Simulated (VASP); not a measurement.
# HfTeS (P3m1) in VASP: further runs

One crystal, HfTeS, is run at these levels: LDA; tasks: single point.

All numbers are computed with VASP 6.6.1; they aren't measurements. Logs are shortened: lines on timing, memory, paths and dates and some standing lists are left out, and cuts for length are marked.

### Step 1. The crystal as given

Symmetry: P3m1, No. 156, trigonal system. Conventional cell: a = 3.815 Å, b = 3.815 Å, c = 6.606 Å, α = 90.00°, β = 90.00°, γ = 120.00°. Around Hf (site symmetry 3m) lie 3 S at 2.54 Å and 3 Te at 2.89 Å. Te (site symmetry 3m) is surrounded by 3 Hf at 2.89 Å. S (site symmetry 3m) is surrounded by 3 Hf at 2.54 Å.

The cell comes from a database or a generator and needn't be the stable form of this composition.

### Step 2. Single point, LDA

INCAR

```
SYSTEM = HfTeS
ALGO = Normal ; EDIFF = 1E-6
ENCUT = 520 ; GGA = CA
ISIF = 2 ; ISMEAR = -1
LASPH = .True. ; LCHARG = .False.
LREAL = .False. ; LWAVE = .False.
NBANDS = 18 ; NELM = 100
PREC = Accurate ; SIGMA = 0.05
```

KPOINTS

```
k-points
0
Gamma
  5 5 3
  0 0 0
```

POSCAR

```
HfTeS
1.0
    3.8153800000      0.0000000000      0.0000000000
   -1.9076900000      3.3042200000      0.0000000000
    0.0000000000      0.0000000000      6.6061200000
Hf Te S
1 1 1
Direct
    0.3333333333      0.6666666667      0.0298600000
    0.0000000000      0.0000000000      0.7474300000
    0.6666666667      0.3333333333      0.2227100000
```

Potentials or basis: VASP PAW LDA potentials, release 64 (Hf_pv, Te, S).

The run is started by

```sh
cat potpaw_LDA.64/Hf_pv/POTCAR potpaw_LDA.64/Te/POTCAR potpaw_LDA.64/S/POTCAR > POTCAR
mpirun -np 1 vasp_std > vasp.out
```

OUTCAR:

```text
SYSTEM = HfTeS
   EDIFF = 1E-6
   ENCUT = 520
   GGA = CA
   ISIF = 2
   ISMEAR = -1
   LASPH = .True.
   LREAL = .False.
   NELM = 100
   PREC = Accurate

 ion  position               nearest neighbor table
   1  0.333  0.667  0.030-   3 2.54   3 2.54   3 2.54   2 2.89   2 2.89   2 2.89
   2  0.000  0.000  0.747-   1 2.89   1 2.89   1 2.89
   3  0.667  0.333  0.223-   1 2.54   1 2.54   1 2.54

  LATTYP: Found a hexagonal cell.
 ALAT       =     3.8153800000
 C/A-ratio  =     1.7314448364

  Lattice vectors:

 A1 = (   3.8153800000,   0.0000000000,   0.0000000000)
 A2 = (  -1.9076900000,   3.3042200000,   0.0000000000)
 A3 = (   0.0000000000,   0.0000000000,   6.6061200000)

Analysis of symmetry for initial positions (statically):
=====================================================================
 Subroutine PRICEL returns:
 Original cell was already a primitive cell.

 Routine SETGRP: Setting up the symmetry group for a
 hexagonal supercell.

 Subroutine GETGRP returns: Found  6 space group operations
 (whereof  6 operations were pure point group operations)
 out of a pool of 24 trial point group operations.

The static configuration has the point symmetry C_3v.

Analysis of symmetry for dynamics (positions and initial velocities):
=====================================================================
 Subroutine PRICEL returns:
 Original cell was already a primitive cell.

 Routine SETGRP: Setting up the symmetry group for a
 hexagonal supercell.

 Subroutine GETGRP returns: Found  6 space group operations
 (whereof  6 operations were pure point group operations)
 out of a pool of 24 trial point group operations.

The dynamic configuration has the point symmetry C_3v.

 Subroutine INISYM returns: Found  6 space group operations
 (whereof  6 operations are pure point group operations),
 and found     1 'primitive' translations

----------------------------------------------------------------------------------------

                                     Primitive cell

  volume of cell :      83.2824

  direct lattice vectors                    reciprocal lattice vectors
     3.815380000  0.000000000  0.000000000     0.262097091  0.151321643  0.000000000
    -1.907690000  3.304220000  0.000000000     0.000000000  0.302643286  0.000000000
[... 69 lines left out ...]
   LNONCOLLINEAR =      F non collinear calculations
   LSORBIT =      F    spin-orbit coupling
   LASPH  =      T    aspherical Exc in radial PAW
   ENCUT  =  520.0 eV  38.22 Ry    6.18 a.u.   7.09  7.09 12.28*2*pi/ulx,y,z
   NELM   =    100;   NELMIN=  2; NELMDL= -5     # of ELM steps
   EDIFF  = 0.1E-05   stopping-criterion for ELM
   LREAL  =      F    real-space projection
   EDIFFG = 0.1E-04   stopping-criterion for IOM
   NSW    =      0    number of steps for IOM
   IBRION =     -1    ionic relax: 0-MD 1-quasi-New 2-CG
   NFREE  =      0    steps in history (QN), initial steepest desc. (CG)
   ISIF   =      2    stress and relaxation
   ISYM   =      2    0-nonsym 1-usesym 2-fastsym
   POTIM  = 0.5000    time-step for ionic-motion
   TEBEG  =    0.0;   TEEND  =   0.0 temperature during run
   PSTRESS=    0.0 pullay stress
   NELECT =      22.0000    total number of electrons
   NUPDOWN=      -1.0000    fix difference up-down
   EMIN   =  10.00;   EMAX   =-10.00  energy-range for DOS
   EFERMI =   0.00;   METHOD = LEGACY
   ISMEAR =    -1;   SIGMA  =   0.05  broadening in eV -4-tet -1-fermi 0-gaus
   EFERMI_NEDOS =   21; number of points for ismear=-14 and -15
   IALGO  =     38    algorithm
   IMIX   =      4    mixing-type and parameters
     AMIX     =   0.40;   BMIX     =  1.00
     AMIX_MAG =   1.60;   BMIX_MAG =  1.00
  volume/ion in A,a.u.               =      27.76       187.34
  Fermi-wavevector in a.u.,A,eV,Ry     =   1.050424  1.985014 15.012541  1.103391
  Thomas-Fermi vector in A             =   2.185427
   LORBIT       =      0    0 simple, 1 ext, 2 COOP (PROOUT), +10 PAW based schemes
   GGA     = CA    functional components
   LHFCALC =     F    Hartree Fock is set to
   AEXX    =    0.0000 exact exchange contribution
   IVDW    =     0    specifies the selected vdW correction
   LEPSILON=     F    determine dielectric tensor
   LRPA    =     F    only Hartree local field effects (RPA)
 non-spin polarized calculation
  energy-cutoff  :      520.00
  volume of cell :       83.28
 maximum number of plane-waves:      2269
   NGX = 15   NGY = 15   NGZ = 25

 number of electron      22.0000000 magnetization

 Free energy of the ion-electron system (eV)
  ---------------------------------------------------
  ext. energy  EPLUGINS =         0.00000000
  ---------------------------------------------------
  free energy    TOTEN  =       -22.62586489 eV

  energy without entropy =      -22.60997077  energy(sigma->0) =      -22.61791783

 E-fermi :   4.4778     XC(G=0):  -9.5476

 val. band max:        3.6061538087   @ k =   0.0000   0.2000   0.3333
 cond. band min:       4.4898152262   @ k =   0.0000   0.4000   0.3333
 fundamental gap:      0.8836614175
 Fermi energy:         4.4778210404

 k-point     1 :       0.0000    0.0000    0.0000
  band No.  band energies     occupation
      1     -27.1509      2.00000
      2     -27.1178      2.00000
      3     -27.1178      2.00000
      4      -9.1963      2.00000
      5      -7.0174      2.00000
      6      -0.9782      2.00000
[... 229 lines left out ...]
      5      -6.0993      2.00000
      6      -0.8669      2.00000
[... 10 lines left out ...]
     17       9.9241      0.00000
     18      10.7386      0.00000

------------------------ aborting loop because EDIFF is reached ----------------------------------------

  FORCE on cell =-STRESS in cart. coord.  units (eV):
  Direction    XX          YY          ZZ          XY          YZ          ZX
  --------------------------------------------------------------------------------------
  -------------------------------------------------------------------------------------
  Total       -2.4921804     -2.4921864     -1.1875295     -0.0000000      0.0000000      0.0000000
  in kB      -47.9442842    -47.9444002    -22.8455581     -0.0000000      0.0000000      0.0000000
  external PRESSURE =     -39.5780808 kB  Pullay stress =       0.0000000 kB

 VOLUME and BASIS-vectors are now :
 -----------------------------------------------------------------------------
  energy-cutoff  :      520.00
  volume of cell :       83.28
      direct lattice vectors                 reciprocal lattice vectors
     3.815380000  0.000000000  0.000000000     0.262097091  0.151321643  0.000000000
    -1.907690000  3.304220000  0.000000000     0.000000000  0.302643286  0.000000000
     0.000000000  0.000000000  6.606120000     0.000000000  0.000000000  0.151374786

 POSITION                                       TOTAL-FORCE (eV/Angst)
 -----------------------------------------------------------------------------------
     -0.00000      2.20281      0.19726         0.000000     -0.000000      0.239075
      0.00000      0.00000      4.93761        -0.000000      0.000000      0.056555
      1.90769      1.10141      1.47125        -0.000000     -0.000000     -0.295630
 -----------------------------------------------------------------------------------
    total drift:                               -0.000000     -0.000020     -0.000434

  FREE ENERGIE OF THE ION-ELECTRON SYSTEM (eV)
  ---------------------------------------------------
  free  energy   TOTEN  =       -22.6258648854 eV

  energy  without entropy=      -22.6099707702  energy(sigma->0) =      -22.61791783
```

OSZICAR:

```text
N       E                     dE             d eps       ncg     rms          rms(c)
DAV:   1     0.870497465558E+02    0.87050E+02   -0.10531E+04   432   0.105E+03
DAV:   2    -0.183779425969E+02   -0.10543E+03   -0.10325E+03   546   0.219E+02
DAV:   3    -0.240028259546E+02   -0.56249E+01   -0.55961E+01   564   0.430E+01
DAV:   4    -0.240873587804E+02   -0.84533E-01   -0.84488E-01   676   0.596E+00
DAV:   5    -0.240875535175E+02   -0.19474E-03   -0.19473E-03   568   0.307E-01    0.455E+01
DAV:   6    -0.227369310704E+02    0.13506E+01   -0.38981E+00   450   0.879E+00    0.328E+01
DAV:   7    -0.226580488964E+02    0.78882E-01   -0.11077E+00   464   0.546E+00    0.267E+00
DAV:   8    -0.226313613833E+02    0.26688E-01   -0.16033E-01   488   0.194E+00    0.108E+00
DAV:   9    -0.226258598712E+02    0.55015E-02   -0.29772E-02   494   0.877E-01    0.589E-01
DAV:  10    -0.226259279623E+02   -0.68091E-04   -0.39826E-03   550   0.319E-01    0.257E-01
DAV:  11    -0.226258784755E+02    0.49487E-04   -0.50128E-04   462   0.103E-01    0.126E-01
DAV:  12    -0.226258678693E+02    0.10606E-04   -0.81133E-05   470   0.407E-02    0.453E-02
DAV:  13    -0.226258647669E+02    0.31024E-05   -0.17876E-05   478   0.219E-02    0.122E-02
DAV:  14    -0.226258648854E+02   -0.11851E-06   -0.18775E-06   382   0.739E-03
   1 F= -.22625865E+02 E0= -.22617918E+02  d E =-.158941E-01
```

It took 6.9 s on 1 thread of Intel Xeon 6975P-C (Granite Rapids), shared host; peak memory 0.17 GiB.

What came out:

```yaml
Free_energy: -22.6259 eV
Pressure: -4.0 GPa
Largest_force: 0.296 eV/Å
Band_gap_on_the_k_mesh: none (metal or under the smearing width)
```

Forces on the atoms (eV/Å):
```
Hf   0.000  0.000  0.239
Te   0.000  0.000  0.057
S    0.000  0.000 -0.296
```

Stress tensor (GPa, compression positive):
```
-4.79  0.00  0.00
 0.00 -4.79  0.00
 0.00  0.00 -2.28
```

Caveat: the k mesh is coarse (spacing up to 0.38 Å⁻¹), so the values aren't converged. The run has no spin-orbit coupling, so splittings on Hf, Te are missing.

### Step 3. Single point, LDA

INCAR

```
PREC     = Accurate       # precision mode
ENCUT    = 520            # plane-wave cutoff, eV
EDIFF    = 1E-6           # SCF threshold, eV
ISMEAR   = -1             # smearing method
SIGMA    = 0.05           # smearing width, eV
LREAL    = F              # projectors in reciprocal space
LASPH    = T              # aspherical terms in the spheres
NELM     = 100            # most SCF steps
ALGO     = Fast           # electronic algorithm
ISIF     = 2              # what is computed and relaxed
LWAVE    = F              # write WAVECAR
LCHARG   = F              # write CHGCAR
NBANDS   = 18             # bands
```

KPOINTS

```
Automatic mesh
0
Gamma
  5 5 3
```

POSCAR is that of step 2.

Potentials or basis: VASP PAW LDA potentials, release 64 (Hf_pv, Te, S).

The run is started by

```sh
cat potpaw_LDA.64/Hf_pv/POTCAR potpaw_LDA.64/Te/POTCAR potpaw_LDA.64/S/POTCAR > POTCAR
mpirun -np 1 vasp_std > vasp.out
```

Run time: 8.6 s. Hardware: 1 thread of Intel Xeon 6975P-C (Granite Rapids), shared host; peak memory 0.17 GiB.

The run converged. Its results:

- Free energy: -22.6259 eV
- Pressure: -4.0 GPa
- Largest force: 0.296 eV/Å
- Band gap on the k mesh: none (metal or under the smearing width)

Forces in eV/Å, atoms in the order of the input:
```
Hf   0.000  0.000  0.239
Te   0.000  0.000  0.057
S    0.000  0.000 -0.296
```

Stress tensor (GPa, compression positive):
```
-4.79  0.00  0.00
 0.00 -4.79  0.00
 0.00  0.00 -2.28
```

Levels at points of the mesh, in eV from the Fermi level:
| k point | band 9 | band 10 | band 11 | band 12 | band 13 | band 14 |
| --- | --- | --- | --- | --- | --- | --- |
| (0.00, 0.00, 0.00) | -1.17 | 0.09 | 0.09 | 0.66 | 0.66 | 1.30 |

Caveat: the k mesh is coarse (spacing up to 0.38 Å⁻¹), so the values aren't converged.
